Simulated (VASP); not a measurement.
A run of VASP 6.6.1:

Contents of INCAR:

```
PREC = Accurate
ENCUT = 520
EDIFF = 1E-6
ISMEAR = 0
SIGMA = 0.1
LREAL = F
LASPH = T
NELM = 100
ALGO = Fast
ISIF = 2
LWAVE = F
LCHARG = F
GGA = PE
NBANDS = 42
```

File KPOINTS:

```
Automatic mesh
0
Gamma
  10 10 6
```

File POSCAR:

```
HgPPt5
1.0
    3.9390361000      0.0000000000      0.0000000000
    0.0000000000      3.9390361000      0.0000000000
    0.0000000000      0.0000000000      7.2098409200
Hg P Pt
1 1 5
Direct
    0.5000000000      0.5000000000      0.0000000000
    0.0000000000      0.0000000000      0.5000000000
    0.0000000000      0.5000000000      0.3030685800
    0.0000000000      0.5000000000      0.6969314200
    0.5000000000      0.0000000000      0.3030685800
    0.5000000000      0.0000000000      0.6969314200
    0.0000000000      0.0000000000      0.0000000000
```

Potentials or basis: VASP PAW PBE potentials, release 64 (Hg, P, Pt).

Run with:

```console
$ cat potpaw_PBE.64/Hg/POTCAR potpaw_PBE.64/P/POTCAR potpaw_PBE.64/Pt/POTCAR > POTCAR
$ mpirun -np 1 vasp_std > vasp.out
```

Hardware: 1 thread of AMD EPYC 9R45 (Zen 5), on a shared host.

**Question.** Estimate the wall time of this run.

**Answer.** Run time: 3.7 min on 1 thread of AMD EPYC 9R45 (Zen 5), with other jobs on the host, peak memory 0.42 GiB. Counts: scf iterations 15, k points 84.
